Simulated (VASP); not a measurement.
# CaMg (Pm-3m) in VASP: a series of runs, part 2 of 2

VASP 6.6.1.

## (3) Single point, PBEsol (Mg replaced by Zn, lengths x 0.964, strained and moved within the space group)

INCAR reads:

```
ALGO = Normal
EDIFF = 1E-7
ENCUT = 520
GGA = PS
ISIF = 2
ISMEAR = 0
LASPH = True
LCHARG = False
LREAL = False
LWAVE = False
NBANDS = 18
NELM = 100
PREC = Accurate
SIGMA = 0.1
```

KPOINTS reads:

```
k-points
0
Gamma
  6 6 6
```

POSCAR reads:

```
CaZn
1.0
    3.8344041651      0.0000000000      0.0000000000
    0.0000000000      3.8344041651      0.0000000000
    0.0000000000      0.0000000000      3.8344041651
Ca Zn
1 1
Direct
    0.0000000000      0.0000000000      0.0000000000
    0.5000000000      0.5000000000      0.5000000000
```

Potentials or basis: VASP PAW PBE potentials, release 64 (Ca_sv, Zn).

The run is started by

```console
$ cat potpaw_PBE.64/Ca_sv/POTCAR potpaw_PBE.64/Zn/POTCAR > POTCAR
$ mpirun -np 1 vasp_std > vasp.out
```

OUTCAR:

```text
EDIFF = 1E-7
   ENCUT = 520
   GGA = PS
   ISIF = 2
   ISMEAR = 0
   LASPH = True
   LREAL = False
   NELM = 100
   PREC = Accurate

 ion  position               nearest neighbor table
   1  0.000  0.000  0.000-
   2  0.500  0.500  0.500-

  LATTYP: Found a simple cubic cell.
 ALAT       =     3.8344041651

  Lattice vectors:

 A1 = (   3.8344041651,   0.0000000000,   0.0000000000)
 A2 = (   0.0000000000,   3.8344041651,   0.0000000000)
 A3 = (   0.0000000000,   0.0000000000,   3.8344041651)

Analysis of symmetry for initial positions (statically):
=====================================================================
 Subroutine PRICEL returns:
 Original cell was already a primitive cell.

 Routine SETGRP: Setting up the symmetry group for a
 simple cubic supercell.

 Subroutine GETGRP returns: Found 48 space group operations
 (whereof 48 operations were pure point group operations)
 out of a pool of 48 trial point group operations.

The static configuration has the point symmetry O_h .

Analysis of symmetry for dynamics (positions and initial velocities):
=====================================================================
 Subroutine PRICEL returns:
 Original cell was already a primitive cell.

 Routine SETGRP: Setting up the symmetry group for a
 simple cubic supercell.

 Subroutine GETGRP returns: Found 48 space group operations
 (whereof 48 operations were pure point group operations)
 out of a pool of 48 trial point group operations.

The dynamic configuration has the point symmetry O_h .

 Subroutine INISYM returns: Found 48 space group operations
 (whereof 48 operations are pure point group operations),
 and found     1 'primitive' translations

----------------------------------------------------------------------------------------

                                     Primitive cell

  volume of cell :      56.3759

  direct lattice vectors                    reciprocal lattice vectors
     3.834404165  0.000000000  0.000000000     0.260796712  0.000000000  0.000000000
     0.000000000  3.834404165  0.000000000     0.000000000  0.260796712  0.000000000
     0.000000000  0.000000000  3.834404165     0.000000000  0.000000000  0.260796712

  length of vectors
     3.834404165  3.834404165  3.834404165     0.260796712  0.260796712  0.260796712

  position of ions in fractional coordinates (direct lattice)
     0.000000000  0.000000000  0.000000000
     0.500000000  0.500000000  0.500000000

  ion indices of the primitive-cell ions
   primitive index   ion index
                 1           1
                 2           2

----------------------------------------------------------------------------------------

 KPOINTS: k-points

Automatic generation of k-mesh.
 Grid dimensions read from file:
 generate k-points for:    6    6    6

 Generating k-lattice:

  Cartesian coordinates                     Fractional coordinates (reciprocal lattice)
     0.043466119  0.000000000  0.000000000     0.166666667  0.000000000  0.000000000
     0.000000000  0.043466119  0.000000000     0.000000000  0.166666667  0.000000000
     0.000000000  0.000000000  0.043466119     0.000000000  0.000000000  0.166666667

  Length of vectors
     0.043466119  0.043466119  0.043466119

  Shift w.r.t. Gamma in fractional coordinates (k-lattice)
     0.000000000  0.000000000  0.000000000

 Subroutine IBZKPT returns following result:
 ===========================================

 Found     20 irreducible k-points:

 Following reciprocal coordinates:
            Coordinates               Weight
  0.000000  0.000000  0.000000      1.000000
  0.166667  0.000000  0.000000      6.000000
  0.333333  0.000000  0.000000      6.000000
  0.500000  0.000000  0.000000      3.000000
  0.166667  0.166667  0.000000     12.000000
  0.333333  0.166667  0.000000     24.000000
[... 12 lines left out ...]
  0.500000  0.500000  0.333333      6.000000
  0.500000  0.500000  0.500000      1.000000
   k-points           NKPTS =     20   k-points in BZ     NKDIM =     20   number of bands    NBANDS=     18
   number of dos      NEDOS =    301   number of ions     NIONS =      2
   total plane-waves  NPLWV =  27000
   dimension x,y,z NGX =    30 NGY =   30 NGZ =   30
   dimension x,y,z NGXF=    60 NGYF=   60 NGZF=   60
   ions per type =               1   1
   NGX,Y,Z   is equivalent  to a cutoff of  13.01, 13.01, 13.01 a.u.
   NGXF,Y,Z  is equivalent  to a cutoff of  26.01, 26.01, 26.01 a.u.
 SYSTEM =  unknown system
   PREC   = accura    normal or accurate (medium, high low for compatibility)
   ISTART =      0    job   : 0-new  1-cont  2-samecut
   ICHARG =      2    charge: 1-file 2-atom 10-const
   ISPIN  =      1    spin polarized calculation?
   LNONCOLLINEAR =      F non collinear calculations
   LSORBIT =      F    spin-orbit coupling
   LASPH  =      T    aspherical Exc in radial PAW
   ENCUT  =  520.0 eV  38.22 Ry    6.18 a.u.   7.13  7.13  7.13*2*pi/ulx,y,z
   NELM   =    100;   NELMIN=  2; NELMDL= -5     # of ELM steps
   EDIFF  = 0.1E-06   stopping-criterion for ELM
   LREAL  =      F    real-space projection
   EDIFFG = 0.1E-05   stopping-criterion for IOM
   NSW    =      0    number of steps for IOM
   IBRION =     -1    ionic relax: 0-MD 1-quasi-New 2-CG
   NFREE  =      0    steps in history (QN), initial steepest desc. (CG)
   ISIF   =      2    stress and relaxation
   ISYM   =      2    0-nonsym 1-usesym 2-fastsym
   POTIM  = 0.5000    time-step for ionic-motion
   TEBEG  =    0.0;   TEEND  =   0.0 temperature during run
   PSTRESS=    0.0 pullay stress
   NELECT =      22.0000    total number of electrons
   NUPDOWN=      -1.0000    fix difference up-down
   EMIN   =  10.00;   EMAX   =-10.00  energy-range for DOS
   EFERMI =   0.00;   METHOD = LEGACY
   ISMEAR =     0;   SIGMA  =   0.10  broadening in eV -4-tet -1-fermi 0-gaus
   EFERMI_NEDOS =   21; number of points for ismear=-14 and -15
   IALGO  =     38    algorithm
   IMIX   =      4    mixing-type and parameters
     AMIX     =   0.40;   BMIX     =  1.00
     AMIX_MAG =   1.60;   BMIX_MAG =  1.00
  volume/ion in A,a.u.               =      28.19       190.22
  Fermi-wavevector in a.u.,A,eV,Ry     =   1.196330  2.260737 19.472748  1.431207
  Thomas-Fermi vector in A             =   2.332274
   LORBIT       =      0    0 simple, 1 ext, 2 COOP (PROOUT), +10 PAW based schemes
   GGA     = PS    functional components
   LHFCALC =     F    Hartree Fock is set to
   AEXX    =    0.0000 exact exchange contribution
   IVDW    =     0    specifies the selected vdW correction
   LEPSILON=     F    determine dielectric tensor
   LRPA    =     F    only Hartree local field effects (RPA)
 non-spin polarized calculation
 Gauss-broadening in eV      SIGMA  =   0.10
  energy-cutoff  :      520.00
  volume of cell :       56.38
 maximum number of plane-waves:      1568
 NGX is ok and might be reduce to    30
   NGX = 15   NGY = 15   NGZ = 15

 number of electron      21.9999988 magnetization

 Free energy of the ion-electron system (eV)
  ---------------------------------------------------
  ext. energy  EPLUGINS =         0.00000000
  ---------------------------------------------------
  free energy    TOTEN  =        -3.98935246 eV

  energy without entropy =       -3.97528812  energy(sigma->0) =       -3.98232029

 E-fermi :   1.8249     XC(G=0):  -9.0166

 val. band max:        1.6354583184   @ k =   0.3333   0.3333   0.1667
 cond. band min:       1.8435428083   @ k =   0.3333   0.3333   0.0000
 fundamental gap:      0.2080844900
 Fermi energy:         1.8248655934

 k-point     1 :       0.0000    0.0000    0.0000
  band No.  band energies     occupation
      1     -39.4735      2.00000
      2     -20.5080      2.00000
      3     -20.5080      2.00000
      4     -20.5080      2.00000
      5      -5.0714      2.00000
      6      -5.0714      2.00000
[... 10 lines left out ...]
     17       5.9975      0.00000
     18       5.9975      0.00000
[... 379 lines left out ...]
 k-point    20 :       0.5000    0.5000    0.5000
  band No.  band energies     occupation
      1     -39.4549      2.00000
      2     -20.5820      2.00000
      3     -20.5820      2.00000
      4     -20.5820      2.00000
      5      -5.0488      2.00000
      6      -5.0488      2.00000
[... 10 lines left out ...]
     17       6.7420      0.00000
     18       6.7420      0.00000

------------------------ aborting loop because EDIFF is reached ----------------------------------------

  FORCE on cell =-STRESS in cart. coord.  units (eV):
  Direction    XX          YY          ZZ          XY          YZ          ZX
  --------------------------------------------------------------------------------------
  -------------------------------------------------------------------------------------
  Total       -1.4887238     -1.4887238     -1.4887238     -0.0000000      0.0000000     -0.0000000
  in kB      -42.3088333    -42.3088333    -42.3088333     -0.0000000      0.0000000     -0.0000000
  external PRESSURE =     -42.3088333 kB  Pullay stress =       0.0000000 kB

 VOLUME and BASIS-vectors are now :
 -----------------------------------------------------------------------------
  energy-cutoff  :      520.00
  volume of cell :       56.38
      direct lattice vectors                 reciprocal lattice vectors
     3.834404165  0.000000000  0.000000000     0.260796712  0.000000000  0.000000000
     0.000000000  3.834404165  0.000000000     0.000000000  0.260796712  0.000000000
     0.000000000  0.000000000  3.834404165     0.000000000  0.000000000  0.260796712

 POSITION                                       TOTAL-FORCE (eV/Angst)
 -----------------------------------------------------------------------------------
      0.00000      0.00000      0.00000         0.000000      0.000000      0.000000
      1.91720      1.91720      1.91720         0.000000      0.000000      0.000000
 -----------------------------------------------------------------------------------
    total drift:                                0.000000      0.000000      0.000000

  FREE ENERGIE OF THE ION-ELECTRON SYSTEM (eV)
  ---------------------------------------------------
  free  energy   TOTEN  =        -3.9893524625 eV

  energy  without entropy=       -3.9752881220  energy(sigma->0) =       -3.98232029
```

OSZICAR:

```text
N       E                     dE             d eps       ncg     rms          rms(c)
DAV:   1     0.138572921109E+03    0.13857E+03   -0.10852E+04   720   0.136E+03
DAV:   2     0.143840914427E+01   -0.13713E+03   -0.13392E+03   752   0.305E+02
DAV:   3    -0.393422365072E+01   -0.53726E+01   -0.53315E+01   882   0.672E+01
DAV:   4    -0.414841122411E+01   -0.21419E+00   -0.21372E+00  1108   0.875E+00
DAV:   5    -0.415039983307E+01   -0.19886E-02   -0.19884E-02   884   0.933E-01    0.325E+00
DAV:   6    -0.400037676631E+01    0.15002E+00   -0.10015E+00   850   0.116E+01    0.200E+00
DAV:   7    -0.399184184354E+01    0.85349E-02   -0.62679E-02   866   0.300E+00    0.105E+00
DAV:   8    -0.398956677851E+01    0.22751E-02   -0.10715E-02   782   0.968E-01    0.104E-01
DAV:   9    -0.398935487682E+01    0.21190E-03   -0.97816E-04  1038   0.291E-01    0.243E-02
DAV:  10    -0.398935274004E+01    0.21368E-05   -0.12538E-04   962   0.771E-02    0.101E-02
DAV:  11    -0.398935252585E+01    0.21419E-06   -0.11898E-05   886   0.292E-02    0.216E-03
DAV:  12    -0.398935246252E+01    0.63329E-07   -0.75137E-07   874   0.899E-03
   1 F= -.39893525E+01 E0= -.39823203E+01  d E =-.140643E-01
```

Run time: 11 s. Hardware: 1 thread of AMD EPYC 9R45 (Zen 5), shared host; peak memory 0.15 GiB.

What came out:

| Property | Result |
| --- | --- |
| Free energy | -3.9894 eV |
| Pressure | -4.2 GPa |
| Band gap on the k mesh | none (metal or under the smearing width) |

Levels at points of the mesh, in eV from the Fermi level:
```tsv
k point	band 9	band 10	band 11	band 12	band 13	band 14
(0.00, 0.00, 0.00)	-6.79	-6.04	1.42	1.42	4.00	4.00
(0.50, 0.00, 0.00)	-6.79	-4.02	-2.47	1.89	2.30	2.30
(0.50, 0.50, 0.00)	-6.72	-3.10	-0.31	-0.31	1.01	3.32
(0.50, 0.50, 0.50)	-6.72	-0.90	-0.46	-0.46	-0.46	3.94
```

Caveat: the PAW data sets were made with another functional, which shifts forces and pressure a little.
